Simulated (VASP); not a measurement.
# YAu (P4/mmm) in VASP: notebook

The runs below take YAu through single point, with PBEsol.

Program: VASP 6.6.1. These are calculated values, not measurements. Logs are shortened: lines on timing, memory, paths and dates and some standing lists are left out, and cuts for length are marked.

## (1) The cell of the first run

The structure is tetragonal, space group P4/mmm (No. 123). Conventional cell: a = 3.381 Å, b = 3.381 Å, c = 3.648 Å, α = 90.00°, β = 90.00°, γ = 90.00°. Y (site symmetry 4/mmm) has 8 Au at 3.01 Å and 6 Y at 3.38 to 3.65 Å within 4.0 Å. Au (site symmetry 4/mmm) has 8 Y at 3.01 Å and 6 Au at 3.38 to 3.65 Å within 4.0 Å.

## (2) Single point, PBEsol (strain -0.050 along x and y, +0.025 along z)

Input file INCAR:

```
ALGO = Fast ; EDIFF = 1E-6
ENCUT = 520 ; GGA = PS
ISIF = 2 ; ISMEAR = 0
LASPH = T ; LCHARG = F
LREAL = F ; LWAVE = F
NBANDS = 18 ; NELM = 100
PREC = Accurate ; SIGMA = 0.15
```

Input file KPOINTS:

```
k-points
0
Gamma
  14 14 14
```

Input file POSCAR:

```
YAu
1.0
    3.3810500000      0.0000000000      0.0000000000
    0.0000000000      3.3810500000      0.0000000000
    0.0000000000      0.0000000000      3.6479750000
Y Au
1 1
Direct
    0.5000000000      0.5000000000      0.5000000000
    0.0000000000      0.0000000000      0.0000000000
```

Potentials or basis: VASP PAW PBE potentials, release 64 (Y_sv, Au).

Started as:

```sh
$ cat potpaw_PBE.64/Y_sv/POTCAR potpaw_PBE.64/Au/POTCAR > POTCAR
$ mpirun -np 1 vasp_std > vasp.out
```

OUTCAR:

```text
EDIFF = 1E-6
   ENCUT = 520
   GGA = PS
   ISIF = 2
   ISMEAR = 0
   LASPH = T
   LREAL = F
   NELM = 100
   PREC = Accurate

 ion  position               nearest neighbor table
   1  0.500  0.500  0.500-   2 3.01   2 3.01   2 3.01   2 3.01   2 3.01   2 3.01   2 3.01   2 3.01

   2  0.000  0.000  0.000-   1 3.01   1 3.01   1 3.01   1 3.01   1 3.01   1 3.01   1 3.01   1 3.01

  LATTYP: Found a simple tetragonal cell.
 ALAT       =     3.3810500000
 C/A-ratio  =     1.0789473684

  Lattice vectors:

 A1 = (   3.3810500000,   0.0000000000,   0.0000000000)
 A2 = (   0.0000000000,   3.3810500000,   0.0000000000)
 A3 = (   0.0000000000,   0.0000000000,   3.6479750000)

Analysis of symmetry for initial positions (statically):
=====================================================================
 Subroutine PRICEL returns:
 Original cell was already a primitive cell.

 Routine SETGRP: Setting up the symmetry group for a
 simple tetragonal supercell.

 Subroutine GETGRP returns: Found 16 space group operations
 (whereof 16 operations were pure point group operations)
 out of a pool of 16 trial point group operations.

The static configuration has the point symmetry D_4h.

Analysis of symmetry for dynamics (positions and initial velocities):
=====================================================================
 Subroutine PRICEL returns:
 Original cell was already a primitive cell.

 Routine SETGRP: Setting up the symmetry group for a
 simple tetragonal supercell.

 Subroutine GETGRP returns: Found 16 space group operations
 (whereof 16 operations were pure point group operations)
 out of a pool of 16 trial point group operations.

The dynamic configuration has the point symmetry D_4h.

 Subroutine INISYM returns: Found 16 space group operations
 (whereof 16 operations are pure point group operations),
 and found     1 'primitive' translations

----------------------------------------------------------------------------------------

                                     Primitive cell

  volume of cell :      41.7018

  direct lattice vectors                    reciprocal lattice vectors
     3.381050000  0.000000000  0.000000000     0.295766108  0.000000000  0.000000000
     0.000000000  3.381050000  0.000000000     0.000000000  0.295766108  0.000000000
     0.000000000  0.000000000  3.647975000     0.000000000  0.000000000  0.274124686

  length of vectors
     3.381050000  3.381050000  3.647975000     0.295766108  0.295766108  0.274124686

  position of ions in fractional coordinates (direct lattice)
     0.500000000  0.500000000  0.500000000
     0.000000000  0.000000000  0.000000000

  ion indices of the primitive-cell ions
   primitive index   ion index
                 1           1
                 2           2

----------------------------------------------------------------------------------------

 KPOINTS: k-points

Automatic generation of k-mesh.
 Grid dimensions read from file:
 generate k-points for:   14   14   14

 Generating k-lattice:

  Cartesian coordinates                     Fractional coordinates (reciprocal lattice)
     0.021126151  0.000000000  0.000000000     0.071428571  0.000000000  0.000000000
     0.000000000  0.021126151  0.000000000     0.000000000  0.071428571  0.000000000
     0.000000000  0.000000000  0.019580335     0.000000000  0.000000000  0.071428571

  Length of vectors
     0.021126151  0.021126151  0.019580335

  Shift w.r.t. Gamma in fractional coordinates (k-lattice)
     0.000000000  0.000000000  0.000000000

 Subroutine IBZKPT returns following result:
 ===========================================

 Found    288 irreducible k-points:

 Following reciprocal coordinates:
            Coordinates               Weight
  0.000000  0.000000  0.000000      1.000000
  0.071429  0.000000  0.000000      4.000000
  0.142857  0.000000  0.000000      4.000000
  0.214286  0.000000  0.000000      4.000000
  0.285714  0.000000  0.000000      4.000000
  0.357143  0.000000  0.000000      4.000000
[... 16 lines left out ...]
  0.285714  0.214286  0.000000      8.000000
  0.357143  0.214286  0.000000      8.000000
 [... further k-points ...]
   k-points           NKPTS =    288   k-points in BZ     NKDIM =    288   number of bands    NBANDS=     18
   number of dos      NEDOS =    301   number of ions     NIONS =      2
   total plane-waves  NPLWV =  21952
   dimension x,y,z NGX =    28 NGY =   28 NGZ =   28
   dimension x,y,z NGXF=    56 NGYF=   56 NGZF=   56
   ions per type =               1   1
   NGX,Y,Z   is equivalent  to a cutoff of  13.77, 13.77, 12.76 a.u.
   NGXF,Y,Z  is equivalent  to a cutoff of  27.54, 27.54, 25.52 a.u.
 SYSTEM =  unknown system
   PREC   = accura    normal or accurate (medium, high low for compatibility)
   ISTART =      0    job   : 0-new  1-cont  2-samecut
   ICHARG =      2    charge: 1-file 2-atom 10-const
   ISPIN  =      1    spin polarized calculation?
   LNONCOLLINEAR =      F non collinear calculations
   LSORBIT =      F    spin-orbit coupling
   LASPH  =      T    aspherical Exc in radial PAW
   ENCUT  =  520.0 eV  38.22 Ry    6.18 a.u.   6.29  6.29  6.78*2*pi/ulx,y,z
   NELM   =    100;   NELMIN=  2; NELMDL= -5     # of ELM steps
   EDIFF  = 0.1E-05   stopping-criterion for ELM
   LREAL  =      F    real-space projection
   EDIFFG = 0.1E-04   stopping-criterion for IOM
   NSW    =      0    number of steps for IOM
   IBRION =     -1    ionic relax: 0-MD 1-quasi-New 2-CG
   NFREE  =      0    steps in history (QN), initial steepest desc. (CG)
   ISIF   =      2    stress and relaxation
   ISYM   =      2    0-nonsym 1-usesym 2-fastsym
   POTIM  = 0.5000    time-step for ionic-motion
   TEBEG  =    0.0;   TEEND  =   0.0 temperature during run
   PSTRESS=    0.0 pullay stress
   NELECT =      22.0000    total number of electrons
   NUPDOWN=      -1.0000    fix difference up-down
   EMIN   =  10.00;   EMAX   =-10.00  energy-range for DOS
   EFERMI =   0.00;   METHOD = LEGACY
   ISMEAR =     0;   SIGMA  =   0.15  broadening in eV -4-tet -1-fermi 0-gaus
   EFERMI_NEDOS =   21; number of points for ismear=-14 and -15
   IALGO  =     68    algorithm
   IMIX   =      4    mixing-type and parameters
     AMIX     =   0.40;   BMIX     =  1.00
     AMIX_MAG =   1.60;   BMIX_MAG =  1.00
  volume/ion in A,a.u.               =      20.85       140.71
  Fermi-wavevector in a.u.,A,eV,Ry     =   1.322810  2.499748 23.807822  1.749826
  Thomas-Fermi vector in A             =   2.452464
   LORBIT       =      0    0 simple, 1 ext, 2 COOP (PROOUT), +10 PAW based schemes
   GGA     = PS    functional components
   LHFCALC =     F    Hartree Fock is set to
   AEXX    =    0.0000 exact exchange contribution
   IVDW    =     0    specifies the selected vdW correction
   LEPSILON=     F    determine dielectric tensor
   LRPA    =     F    only Hartree local field effects (RPA)
 non-spin polarized calculation
 RMM-DIIS sequential band-by-band and
 Gauss-broadening in eV      SIGMA  =   0.15
  energy-cutoff  :      520.00
  volume of cell :       41.70
 maximum number of plane-waves:      1144
 NGX is ok and might be reduce to    28
   NGX = 13   NGY = 13   NGZ = 13

 number of electron      22.0000001 magnetization

 Free energy of the ion-electron system (eV)
  ---------------------------------------------------
  ext. energy  EPLUGINS =         0.00000000
  ---------------------------------------------------
  free energy    TOTEN  =       -12.39979244 eV

  energy without entropy =      -12.38625237  energy(sigma->0) =      -12.39302240

 E-fermi :   6.9618     XC(G=0): -11.6104

 val. band max:        6.9597917008   @ k =   0.5000   0.0000   0.0714
 cond. band min:       6.9638423218   @ k =   0.5000   0.1429   0.3571
 fundamental gap:      0.0040506210
 Fermi energy:         6.9618175941

 k-point     1 :       0.0000    0.0000    0.0000
  band No.  band energies     occupation
      1     -35.7418      2.00000
      2     -15.6753      2.00000
      3     -15.5532      2.00000
      4     -15.5532      2.00000
      5      -1.0596      2.00000
      6       0.8090      2.00000
[... 10 lines left out ...]
     17      13.6042      0.00000
     18      13.6042      0.00000

 k-point     2 :       0.0714    0.0000    0.0000
  band No.  band energies     occupation
      1     -35.7394      2.00000
      2     -15.6733      2.00000
      3     -15.5846      2.00000
      4     -15.5511      2.00000
      5      -0.9607      2.00000
      6       0.8388      2.00000
[... 10 lines left out ...]
     17      13.1806      0.00000
     18      14.1564      0.00000

 k-point     3 :       0.1429    0.0000    0.0000
  band No.  band energies     occupation
      1     -35.7325      2.00000
      2     -15.6714      2.00000
      3     -15.6675      2.00000
      4     -15.5454      2.00000
      5      -0.6725      2.00000
      6       0.9113      2.00000
[... 10 lines left out ...]
     17      14.0716      0.00000
     18      15.1716      0.00000

 k-point     4 :       0.2143    0.0000    0.0000
  band No.  band energies     occupation
      1     -35.7226      2.00000
      2     -15.7941      2.00000
      3     -15.6591      2.00000
      4     -15.5370      2.00000
      5      -0.2227      2.00000
      6       1.0191      2.00000
[... 375 lines left out ...]
      4     -15.6386      2.00000
      5       0.4038      2.00000
      6       1.2736      2.00000
[... 10 lines left out ...]
     17      14.2587      0.00000
     18      16.3661      0.00000

 k-point    23 :       0.2857    0.2143    0.0000
  band No.  band energies     occupation
      1     -35.6935      2.00000
      2     -15.8943      2.00000
      3     -15.7467      2.00000
      4     -15.6268      2.00000
      5       0.7263      2.00000
      6       1.3675      2.00000
[... 10 lines left out ...]
     17      14.7015      0.00000
     18      17.0318      0.00000

 k-point    24 :       0.3571    0.2143    0.0000
  band No.  band energies     occupation
      1     -35.6839      2.00000
      2     -16.0037      2.00000
      3     -15.7335      2.00000
      4     -15.6161      2.00000
      5       0.9648      2.00000
      6       1.4242      2.00000
[... 10 lines left out ...]
     17      15.3525      0.00000
     18      17.7716      0.00000

 [... further k-points ...]

------------------------ aborting loop because EDIFF is reached ----------------------------------------

  FORCE on cell =-STRESS in cart. coord.  units (eV):
  Direction    XX          YY          ZZ          XY          YZ          ZX
  --------------------------------------------------------------------------------------
  -------------------------------------------------------------------------------------
  Total        2.2477866      2.2477866      1.2441095      0.0000000      0.0000000      0.0000000
  in kB       86.3596010     86.3596010     47.7984856      0.0000000      0.0000000      0.0000000
  external PRESSURE =      73.5058958 kB  Pullay stress =       0.0000000 kB

 VOLUME and BASIS-vectors are now :
 -----------------------------------------------------------------------------
  energy-cutoff  :      520.00
  volume of cell :       41.70
      direct lattice vectors                 reciprocal lattice vectors
     3.381050000  0.000000000  0.000000000     0.295766108  0.000000000  0.000000000
     0.000000000  3.381050000  0.000000000     0.000000000  0.295766108  0.000000000
     0.000000000  0.000000000  3.647975000     0.000000000  0.000000000  0.274124686

 POSITION                                       TOTAL-FORCE (eV/Angst)
 -----------------------------------------------------------------------------------
      1.69053      1.69053      1.82399         0.000000      0.000000      0.000000
      0.00000      0.00000      0.00000         0.000000      0.000000      0.000000
 -----------------------------------------------------------------------------------
    total drift:                                0.000000      0.000000      0.000000

  FREE ENERGIE OF THE ION-ELECTRON SYSTEM (eV)
  ---------------------------------------------------
  free  energy   TOTEN  =       -12.3997924368 eV

  energy  without entropy=      -12.3862523728  energy(sigma->0) =      -12.39302240
```

Wall time 5.6 min (1 thread of Oxide Virtual Turin-like, shared host); peak memory 0.33 GiB.

Results:

```yaml
Free_energy: -12.3998 eV
Pressure: 7.4 GPa
Band_gap_on_the_k_mesh: zero (bands 11 and 12 overlap by 2.81 eV)
```

Levels at points of the mesh, in eV from the Fermi level:
| k point | band 7 | band 8 | band 9 | band 10 | band 11 | band 12 | band 13 | band 14 | band 15 | band 16 |
| --- | --- | --- | --- | --- | --- | --- | --- | --- | --- | --- |
| (0.00, 0.00, 0.00) | -6.13 | -4.76 | -4.76 | -4.50 | 0.69 | 1.13 | 4.85 | 4.85 | 4.95 | 5.07 |
| (0.50, 0.00, 0.00) | -4.99 | -4.81 | -4.54 | -3.46 | -2.70 | -0.08 | 0.70 | 1.69 | 4.15 | 6.49 |
| (0.50, 0.50, 0.00) | -5.55 | -5.55 | -3.73 | -2.44 | 0.55 | 0.55 | 2.16 | 3.92 | 3.92 | 6.22 |
| (0.00, 0.00, 0.50) | -4.75 | -4.75 | -4.37 | -3.73 | -3.49 | -0.36 | 1.80 | 1.80 | 4.55 | 4.91 |
| (0.50, 0.00, 0.50) | -5.22 | -5.17 | -4.05 | -2.92 | 0.04 | 0.34 | 1.26 | 4.00 | 4.43 | 5.55 |
| (0.50, 0.50, 0.50) | -5.24 | -4.00 | -3.71 | -2.21 | -1.94 | -1.94 | 0.23 | 5.55 | 6.32 | 7.68 |

Caveat: the cell differs from its parent crystal (strain -0.050 along x and y, +0.025 along z); the cell stands under pressure; the PAW data sets were made with another functional, which shifts forces and pressure a little; spin-orbit coupling is left out, which moves the levels of the heavy elements.

## (3) Single point, PBEsol (strain -0.050 along x and y, +0.050 along z)

Input file INCAR:

```
SYSTEM = YAu
  PREC = Accurate
  ENCUT = 520
  EDIFF = 1E-6
  ISMEAR = 0
  SIGMA = 0.15
  LREAL = .False.
  LASPH = .True.
  NELM = 60
  ALGO = Fast
  ISIF = 2
  LWAVE = .False.
  LCHARG = .True.
  GGA = PS
  LELF = .True.
  LVHAR = .True.
  NBANDS = 18
```

Input file KPOINTS:

```
regular mesh
0
Gamma
  14 14 14
  0 0 0
```

POSCAR, as its differences from that of step 2:

```diff
@@ -4,3 +4,3 @@
     0.0000000000      3.3810500000      0.0000000000
-    0.0000000000      0.0000000000      3.6479750000
+    0.0000000000      0.0000000000      3.7369500000
 Y Au
```

Potentials or basis: VASP PAW PBE potentials, release 64 (Y_sv, Au).

Started as:

```sh
$ cat potpaw_PBE.64/Y_sv/POTCAR potpaw_PBE.64/Au/POTCAR > POTCAR
$ mpirun -np 1 vasp_std > vasp.out
```

Run time: 5.5 min. Hardware: 1 thread of Oxide Virtual Turin-like, shared host; peak memory 0.34 GiB.

Results (log left out):

```yaml
Free_energy: -12.4176 eV
Pressure: 4.3 GPa
Band_gap_on_the_k_mesh: zero (bands 11 and 12 overlap by 2.69 eV)
```

Stress tensor (GPa, compression positive):
```
6.05 0.00 0.00
0.00 6.05 0.00
0.00 0.00 0.83
```

Levels at points of the mesh, in eV from the Fermi level:
```csv
k point,band 9,band 10,band 11,band 12,band 13,band 14
"(0.00, 0.00, 0.00)",-4.67,-4.36,0.60,1.13,4.53,4.73
"(0.50, 0.00, 0.00)",-4.46,-3.36,-2.61,-0.01,0.53,1.78
"(0.50, 0.50, 0.00)",-3.62,-2.29,0.61,0.61,2.28,3.75
"(0.00, 0.00, 0.50)",-4.25,-3.72,-3.59,-0.36,1.92,1.92
"(0.50, 0.00, 0.50)",-4.07,-2.86,-0.04,0.33,1.13,3.86
"(0.50, 0.50, 0.50)",-3.61,-2.16,-1.82,-1.82,0.24,5.26
```

Caveat: the cell differs from its parent crystal (strain -0.050 along x and y, +0.050 along z); the stress differs along the axes, from 1 to 6 GPa; the PAW data sets were made with another functional, which shifts forces and pressure a little; spin-orbit coupling is left out, which moves the levels of the heavy elements.
